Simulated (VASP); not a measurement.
Crystal: TiPd.

```xyz
2
Lattice="3.1800 0.0000 0.0000 0.0000 3.1800 0.0000 0.0000 0.0000 3.1800" Properties=species:S:1:pos:R:3 pbc="T T T"
Ti    1.4576    1.6040    1.6284
Pd    0.1324    3.1660    3.1416
```

The cell isn't the ideal one: all atoms moved at random, sigma 0.1 Å a component.

* Program: VASP 6.6.1
* Task: relaxation of cell and atoms
* Functional: PBE
* Potentials or basis: VASP PAW PBE potentials, release 64 (Ti_sv, Pd)
* Cutoff: 600 eV
* k mesh: 8 × 8 × 8
* Occupations: methfessel-paxton, width 0.2 eV
* Spin: no spin polarisation

At the start: pressure 2.7 GPa; volume 16.08 Å³/atom.

Task: Where does the relaxation end?

Result: Over 25 steps the energy falls by 90.1 meV/atom and the volume is 15.91 Å³/atom (-1.1 %); space group P4/mmm (No. 123, to 0.05 Å).

Step by step:
| step | energy change (eV) | largest force (eV/Å) | pressure (GPa) | volume (Å³) |
| --- | --- | --- | --- | --- |
| 1 | 0.0000 | 0.9095 | 2.65 | 32.16 |
| 2 | -0.0542 | 0.4712 | -4.44 | 33.41 |
| 3 | -0.0546 | 0.4378 | -5.17 | 33.53 |
| 4 | -0.0996 | 0.3054 | -3.30 | 32.86 |
| 5 | -0.1298 | 0.0645 | 2.20 | 31.53 |
| 6 | -0.1314 | 0.0331 | 1.02 | 31.78 |
| 7 | -0.1392 | 0.0488 | 0.31 | 31.91 |
| 8 | -0.1489 | 0.1626 | -0.88 | 32.15 |
| 9 | -0.1433 | 0.3330 | -2.60 | 32.57 |
| 10 | -0.1507 | 0.2132 | -1.57 | 32.28 |
| 11 | -0.1569 | 0.2434 | -0.58 | 32.06 |
| 12 | -0.1618 | 0.2616 | 0.89 | 31.72 |
| 13 | -0.1621 | 0.2752 | 1.73 | 31.55 |
| 14 | -0.1672 | 0.2386 | 1.08 | 31.69 |
| 15 | -0.1672 | 0.2368 | 0.95 | 31.70 |
| 16 | -0.1709 | 0.2007 | -0.03 | 31.90 |
| 17 | -0.1724 | 0.1421 | -1.79 | 32.25 |
| 18 | -0.1726 | 0.1553 | -1.42 | 32.17 |
| 19 | -0.1754 | 0.1260 | -0.91 | 32.05 |
| 20 | -0.1780 | 0.0773 | 0.02 | 31.84 |
| 21 | -0.1782 | 0.0660 | 0.27 | 31.78 |
| 22 | -0.1789 | 0.0507 | 0.11 | 31.81 |
| 23 | -0.1799 | 0.0204 | -0.51 | 31.93 |
| 24 | -0.1801 | 0.0216 | 0.37 | 31.75 |
| 25 | -0.1802 | 0.0193 | 0.09 | 31.82 |

Final structure:
```
Ti Pd
1.0
     2.81388   -0.00102   -0.00303
    -0.00087    3.37178   -0.00040
    -0.00286   -0.00039    3.35352
Ti Pd
1 1
Direct
  0.49939 0.50025 0.50069
  0.00061 0.99975 0.99931
```

The PBE cell relaxation behind this (2 atoms in its input) took 52 min (wall time) on one MPI rank of Intel Xeon Platinum 8488C (Sapphire Rapids). Command: `mpirun -np 1 vasp_std > vasp.out`. The host was shared with other jobs.
